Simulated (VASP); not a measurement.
# Ca3BiP (Pm-3m) in VASP: further runs

The runs below take Ca3BiP through single point, with r2SCAN.

Everything below comes from runs of VASP 6.6.1. Logs are shortened: lines on timing, memory, paths and dates and some standing lists are left out, and cuts for length are marked.

**1. Starting point**

It takes space group Pm-3m (No. 221, cubic). The conventional cell has a = 5.407 Å, b = 5.407 Å, c = 5.407 Å, α = 90.00°, β = 90.00°, γ = 90.00°. Around Ca (site symmetry 4/mmm) lie 2 P at 2.70 Å. Around Bi (site symmetry m-3m) lie 12 Ca at 3.82 Å. Around P (site symmetry m-3m) lie 6 Ca at 2.70 Å.

The cell comes from a database or a generator and needn't be the stable form of this composition.

**2. Single point, r2SCAN**

The input, POSCAR:

```
Ca3BiP
1.0
    5.4065048957      0.0000000000      0.0000000000
    0.0000000000      5.4065048957      0.0000000000
    0.0000000000      0.0000000000      5.4065048957
Ca Bi P
3 1 1
Direct
    0.0000000000      0.5000000000      0.5000000000
    0.5000000000      0.0000000000      0.5000000000
    0.5000000000      0.5000000000      0.0000000000
    0.0000000000      0.0000000000      0.0000000000
    0.5000000000      0.5000000000      0.5000000000
```

The input, INCAR.step1:

```
PREC = Accurate
ENCUT = 520
ISMEAR = 0
SIGMA = 0.02
LREAL = F
LASPH = T
NELM = 100
NBANDS = 33
GGA = PE
ALGO = Normal
EDIFF = 1E-4
LWAVE = T
LCHARG = F
```

The input, INCAR.step2:

```
PREC = Accurate
ENCUT = 520
EDIFF = 1E-7
ISMEAR = 0
SIGMA = 0.02
LREAL = F
LASPH = T
NELM = 100
ALGO = Normal
ISIF = 2
LWAVE = F
LCHARG = F
METAGGA = R2SCAN
LMIXTAU = T
NBANDS = 33
ISTART = 1
```

The input, KPOINTS:

```
Automatic mesh
0
Gamma
  6 6 6
```

Potentials or basis: VASP PAW PBE potentials, release 64 (Ca_sv, Bi_d, P).

Run with:

```console
$ cat potpaw_PBE.64/Ca_sv/POTCAR potpaw_PBE.64/Bi_d/POTCAR potpaw_PBE.64/P/POTCAR > POTCAR
$ cp INCAR.step1 INCAR
$ mpirun -np 1 vasp_std > vasp.out
$ cp INCAR.step2 INCAR
$ mpirun -np 1 vasp_std > vasp.out
```

OUTCAR:

```text
PREC = Accurate
   ENCUT = 520
   EDIFF = 1E-7
   ISMEAR = 0
   LREAL = F
   LASPH = T
   NELM = 100
   ISIF = 2
   METAGGA = R2SCAN
   ISTART = 1

 ion  position               nearest neighbor table
   1  0.000  0.500  0.500-   5 2.70   5 2.70
   2  0.500  0.000  0.500-   5 2.70   5 2.70
   3  0.500  0.500  0.000-   5 2.70   5 2.70
   4  0.000  0.000  0.000-
   5  0.500  0.500  0.500-   1 2.70   2 2.70   3 2.70   3 2.70   2 2.70   1 2.70

  LATTYP: Found a simple cubic cell.
 ALAT       =     5.4065048957

  Lattice vectors:

 A1 = (   5.4065048957,   0.0000000000,   0.0000000000)
 A2 = (   0.0000000000,   5.4065048957,   0.0000000000)
 A3 = (   0.0000000000,   0.0000000000,   5.4065048957)

Analysis of symmetry for initial positions (statically):
=====================================================================
 Subroutine PRICEL returns:
 Original cell was already a primitive cell.

 Routine SETGRP: Setting up the symmetry group for a
 simple cubic supercell.

 Subroutine GETGRP returns: Found 48 space group operations
 (whereof 48 operations were pure point group operations)
 out of a pool of 48 trial point group operations.

The static configuration has the point symmetry O_h .

Analysis of symmetry for dynamics (positions and initial velocities):
=====================================================================
 Subroutine PRICEL returns:
 Original cell was already a primitive cell.

 Routine SETGRP: Setting up the symmetry group for a
 simple cubic supercell.

 Subroutine GETGRP returns: Found 48 space group operations
 (whereof 48 operations were pure point group operations)
 out of a pool of 48 trial point group operations.

The dynamic configuration has the point symmetry O_h .

 Subroutine INISYM returns: Found 48 space group operations
 (whereof 48 operations are pure point group operations),
 and found     1 'primitive' translations

----------------------------------------------------------------------------------------

                                     Primitive cell

  volume of cell :     158.0337

  direct lattice vectors                    reciprocal lattice vectors
     5.406504896  0.000000000  0.000000000     0.184962378  0.000000000  0.000000000
     0.000000000  5.406504896  0.000000000     0.000000000  0.184962378  0.000000000
     0.000000000  0.000000000  5.406504896     0.000000000  0.000000000  0.184962378

  length of vectors
     5.406504896  5.406504896  5.406504896     0.184962378  0.184962378  0.184962378

  position of ions in fractional coordinates (direct lattice)
     0.000000000  0.500000000  0.500000000
     0.500000000  0.000000000  0.500000000
     0.500000000  0.500000000  0.000000000
     0.000000000  0.000000000  0.000000000
     0.500000000  0.500000000  0.500000000

  ion indices of the primitive-cell ions
   primitive index   ion index
                 1           1
                 2           2
                 3           3
                 4           4
                 5           5

----------------------------------------------------------------------------------------

 KPOINTS: Automatic mesh

Automatic generation of k-mesh.
 Grid dimensions read from file:
 generate k-points for:    6    6    6

 Generating k-lattice:

  Cartesian coordinates                     Fractional coordinates (reciprocal lattice)
     0.030827063  0.000000000  0.000000000     0.166666667  0.000000000  0.000000000
     0.000000000  0.030827063  0.000000000     0.000000000  0.166666667  0.000000000
     0.000000000  0.000000000  0.030827063     0.000000000  0.000000000  0.166666667

  Length of vectors
     0.030827063  0.030827063  0.030827063

  Shift w.r.t. Gamma in fractional coordinates (k-lattice)
     0.000000000  0.000000000  0.000000000

 Subroutine IBZKPT returns following result:
 ===========================================

 Found     20 irreducible k-points:

 Following reciprocal coordinates:
            Coordinates               Weight
  0.000000  0.000000  0.000000      1.000000
  0.166667  0.000000  0.000000      6.000000
  0.333333  0.000000  0.000000      6.000000
  0.500000  0.000000  0.000000      3.000000
  0.166667  0.166667  0.000000     12.000000
  0.333333  0.166667  0.000000     24.000000
[... 12 lines left out ...]
  0.500000  0.500000  0.333333      6.000000
  0.500000  0.500000  0.500000      1.000000
   k-points           NKPTS =     20   k-points in BZ     NKDIM =     20   number of bands    NBANDS=     33
   number of dos      NEDOS =    301   number of ions     NIONS =      5
   total plane-waves  NPLWV =  64000
   dimension x,y,z NGX =    40 NGY =   40 NGZ =   40
   dimension x,y,z NGXF=    80 NGYF=   80 NGZF=   80
   ions per type =               3   1   1
   NGX,Y,Z   is equivalent  to a cutoff of  12.30, 12.30, 12.30 a.u.
   NGXF,Y,Z  is equivalent  to a cutoff of  24.60, 24.60, 24.60 a.u.
 SYSTEM =  unknown system
   PREC   = accura    normal or accurate (medium, high low for compatibility)
   ISTART =      1    job   : 0-new  1-cont  2-samecut
   ICHARG =      0    charge: 1-file 2-atom 10-const
   ISPIN  =      1    spin polarized calculation?
   LNONCOLLINEAR =      F non collinear calculations
   LSORBIT =      F    spin-orbit coupling
   LASPH  =      T    aspherical Exc in radial PAW
   ENCUT  =  520.0 eV  38.22 Ry    6.18 a.u.  10.05 10.05 10.05*2*pi/ulx,y,z
   NELM   =    100;   NELMIN=  2; NELMDL=  0     # of ELM steps
   EDIFF  = 0.1E-06   stopping-criterion for ELM
   LREAL  =      F    real-space projection
   EDIFFG = 0.1E-05   stopping-criterion for IOM
   NSW    =      0    number of steps for IOM
   IBRION =     -1    ionic relax: 0-MD 1-quasi-New 2-CG
   NFREE  =      0    steps in history (QN), initial steepest desc. (CG)
   ISIF   =      2    stress and relaxation
   ISYM   =      2    0-nonsym 1-usesym 2-fastsym
   POTIM  = 0.5000    time-step for ionic-motion
   TEBEG  =    0.0;   TEEND  =   0.0 temperature during run
   PSTRESS=    0.0 pullay stress
   NELECT =      50.0000    total number of electrons
   NUPDOWN=      -1.0000    fix difference up-down
   EMIN   =  10.00;   EMAX   =-10.00  energy-range for DOS
   EFERMI =   0.00;   METHOD = LEGACY
   ISMEAR =     0;   SIGMA  =   0.02  broadening in eV -4-tet -1-fermi 0-gaus
   EFERMI_NEDOS =   21; number of points for ismear=-14 and -15
   IALGO  =     38    algorithm
   IMIX   =      4    mixing-type and parameters
     AMIX     =   0.40;   BMIX     =  1.00
     AMIX_MAG =   1.60;   BMIX_MAG =  1.00
  volume/ion in A,a.u.               =      31.61       213.29
  Fermi-wavevector in a.u.,A,eV,Ry     =   1.115531  2.108048 16.931212  1.244409
  Thomas-Fermi vector in A             =   2.252136
   LORBIT       =      0    0 simple, 1 ext, 2 COOP (PROOUT), +10 PAW based schemes
   METAGGA = R2SCAN    functional components
   LHFCALC =     F    Hartree Fock is set to
   AEXX    =    0.0000 exact exchange contribution
   IVDW    =     0    specifies the selected vdW correction
   LEPSILON=     F    determine dielectric tensor
   LRPA    =     F    only Hartree local field effects (RPA)
 non-spin polarized calculation
 Gauss-broadening in eV      SIGMA  =   0.02
  energy-cutoff  :      520.00
  volume of cell :      158.03
 maximum number of plane-waves:      4337
   NGX = 21   NGY = 21   NGZ = 21

 number of electron      50.0000005 magnetization

 Free energy of the ion-electron system (eV)
  ---------------------------------------------------
  ext. energy  EPLUGINS =         0.00000000
  ---------------------------------------------------
  free energy    TOTEN  =       -94.25923125 eV

  energy without entropy =      -94.25923125  energy(sigma->0) =      -94.25923125

 E-fermi :   3.6398     XC(G=0):  -9.1372

 val. band max:        3.5269429916   @ k =   0.0000   0.0000   0.0000
 cond. band min:       4.1575754273   @ k =   0.0000   0.0000   0.0000
 fundamental gap:      0.6306324357
 Fermi energy:         3.6398369147

 k-point     1 :       0.0000    0.0000    0.0000
  band No.  band energies     occupation
      1     -39.4390      2.00000
      2     -39.4181      2.00000
      3     -39.4181      2.00000
      4     -19.6577      2.00000
      5     -19.6577      2.00000
      6     -19.6577      2.00000
[... 25 lines left out ...]
     32       7.3704      0.00000
     33       7.3732      0.00000

 k-point     2 :       0.1667    0.0000    0.0000
  band No.  band energies     occupation
      1     -39.4378      2.00000
      2     -39.4194      2.00000
      3     -39.4181      2.00000
      4     -19.6534      2.00000
      5     -19.6534      2.00000
      6     -19.6521      2.00000
[... 25 lines left out ...]
     32       7.2614      0.00000
     33       7.3815      0.00000

 k-point     3 :       0.3333    0.0000    0.0000
  band No.  band energies     occupation
      1     -39.4346      2.00000
      2     -39.4225      2.00000
      3     -39.4181      2.00000
      4     -19.6433      2.00000
      5     -19.6433      2.00000
      6     -19.6385      2.00000
[... 25 lines left out ...]
     32       6.9592      0.00000
     33       7.3977      0.00000

 k-point     4 :       0.5000    0.0000    0.0000
  band No.  band energies     occupation
      1     -39.4320      2.00000
      2     -39.4250      2.00000
      3     -39.4181      2.00000
      4     -19.6363      2.00000
      5     -19.6363      2.00000
      6     -19.6295      2.00000
[... 529 lines left out ...]
     32       7.0065      0.00000
     33       7.5767      0.00000

 k-point    19 :       0.5000    0.5000    0.3333
  band No.  band energies     occupation
      1     -39.4249      2.00000
      2     -39.4249      2.00000
      3     -39.4249      2.00000
      4     -19.6789      2.00000
      5     -19.6685      2.00000
      6     -19.6613      2.00000
[... 25 lines left out ...]
     32       6.8795      0.00000
     33       7.6576      0.00000

 k-point    20 :       0.5000    0.5000    0.5000
  band No.  band energies     occupation
      1     -39.4249      2.00000
      2     -39.4249      2.00000
      3     -39.4249      2.00000
      4     -19.6946      2.00000
      5     -19.6680      2.00000
      6     -19.6680      2.00000
[... 25 lines left out ...]
     32       6.7869      0.00000
     33       7.8182      0.00000

------------------------ aborting loop because EDIFF is reached ----------------------------------------

  FORCE on cell =-STRESS in cart. coord.  units (eV):
  Direction    XX          YY          ZZ          XY          YZ          ZX
  --------------------------------------------------------------------------------------
  -------------------------------------------------------------------------------------
  Total        0.1537860      0.1537860      0.1537860      0.0000000     -0.0000000     -0.0000000
  in kB        1.5591133      1.5591133      1.5591133      0.0000000     -0.0000000     -0.0000000
  external PRESSURE =       1.5591133 kB  Pullay stress =       0.0000000 kB

 VOLUME and BASIS-vectors are now :
 -----------------------------------------------------------------------------
  energy-cutoff  :      520.00
  volume of cell :      158.03
      direct lattice vectors                 reciprocal lattice vectors
     5.406504896  0.000000000  0.000000000     0.184962378  0.000000000  0.000000000
     0.000000000  5.406504896  0.000000000     0.000000000  0.184962378  0.000000000
     0.000000000  0.000000000  5.406504896     0.000000000  0.000000000  0.184962378

 POSITION                                       TOTAL-FORCE (eV/Angst)
 -----------------------------------------------------------------------------------
      0.00000      2.70325      2.70325         0.000000      0.000000      0.000000
      2.70325      0.00000      2.70325         0.000000      0.000000      0.000000
      2.70325      2.70325      0.00000         0.000000      0.000000      0.000000
      0.00000      0.00000      0.00000         0.000000      0.000000      0.000000
      2.70325      2.70325      2.70325         0.000000      0.000000      0.000000
 -----------------------------------------------------------------------------------
    total drift:                                0.000000     -0.000000     -0.000000

  FREE ENERGIE OF THE ION-ELECTRON SYSTEM (eV)
  ---------------------------------------------------
  free  energy   TOTEN  =       -94.2592312523 eV

  energy  without entropy=      -94.2592312523  energy(sigma->0) =      -94.25923125
```

Wall time 4 min (1 thread of AMD EPYC 9R45 (Zen 5), shared host); peak memory 0.28 GiB.

Results:

* Free energy: -94.2592 eV
* Pressure: 0.2 GPa
* Band gap on the k mesh: 0.63 eV, direct

Caveat: the PAW data sets were made with another functional, which shifts forces and pressure a little; spin-orbit coupling is left out, which as a rule narrows the gap of such compounds by several tenths of an eV. A k mesh can miss the band edges.

**3. Single point, r2SCAN**

POSCAR is that of step 2.

The input, INCAR.step1:

```
SYSTEM = Ca3BiP
PREC     = Accurate       ! precision mode
ENCUT    = 520            ! plane-wave cutoff, eV
ISMEAR   = 0              ! smearing method
SIGMA    = 0.02           ! smearing width, eV
LREAL    = .False.        ! projectors in reciprocal space
LASPH    = .True.         ! aspherical terms in the spheres
NELM     = 100            ! most SCF steps
NBANDS   = 33             ! bands
GGA      = PE             ! functional
ALGO     = Normal         ! electronic algorithm
EDIFF    = 1E-4           ! SCF threshold, eV
LWAVE    = .True.         ! write WAVECAR
LCHARG   = .False.        ! write CHGCAR
```

The input, INCAR.step2:

```
SYSTEM = Ca3BiP
PREC     = Accurate       ! precision mode
ENCUT    = 520            ! plane-wave cutoff, eV
EDIFF    = 1E-7           ! SCF threshold, eV
ISMEAR   = 0              ! smearing method
SIGMA    = 0.02           ! smearing width, eV
LREAL    = .False.        ! projectors in reciprocal space
LASPH    = .True.         ! aspherical terms in the spheres
NELM     = 100            ! most SCF steps
ALGO     = Normal         ! electronic algorithm
ISIF     = 2              ! what is computed and relaxed
LWAVE    = .False.        ! write WAVECAR
LCHARG   = .True.         ! write CHGCAR
METAGGA  = R2SCAN         ! meta-GGA
LMIXTAU  = .True.       
LELF     = .True.         ! ELF
LVHAR    = .True.       
NBANDS   = 33             ! bands
ISTART   = 1
```

The input, KPOINTS:

```
regular mesh
0
Gamma
  6 6 6
  0 0 0
```

Potentials or basis: VASP PAW PBE potentials, release 64 (Ca_sv, Bi_d, P).

Run with:

```console
$ cat potpaw_PBE.64/Ca_sv/POTCAR potpaw_PBE.64/Bi_d/POTCAR potpaw_PBE.64/P/POTCAR > POTCAR
$ cp INCAR.step1 INCAR
$ mpirun -np 1 vasp_std > vasp.out
$ cp INCAR.step2 INCAR
$ mpirun -np 1 vasp_std > vasp.out
```

It took 4.1 min on 1 thread of AMD EPYC 9R45 (Zen 5), shared host; peak memory 0.28 GiB.

It converged, with:

| Property | Result |
| --- | --- |
| Free energy | -94.2592 eV |
| Pressure | 0.2 GPa |
| Band gap on the k mesh | 0.63 eV, direct |

Levels at points of the mesh, in eV from the valence-band top:
| k point | band 23 | band 24 | band 25 | band 26 | band 27 | band 28 |
| --- | --- | --- | --- | --- | --- | --- |
| (0.00, 0.00, 0.00) | 0.00 | 0.00 | 0.00 | 0.63 | 0.95 | 0.95 |
| (0.50, 0.00, 0.00) | -1.85 | -0.99 | -0.99 | 1.59 | 1.79 | 1.80 |
| (0.50, 0.50, 0.00) | -1.34 | -1.34 | -0.94 | 2.04 | 2.04 | 2.16 |
| (0.50, 0.50, 0.50) | -1.77 | -1.77 | -1.77 | 2.30 | 2.30 | 2.30 |

Caveat: the PAW data sets were made with another functional, which shifts forces and pressure a little; spin-orbit coupling is left out, which as a rule narrows the gap of such compounds by several tenths of an eV.
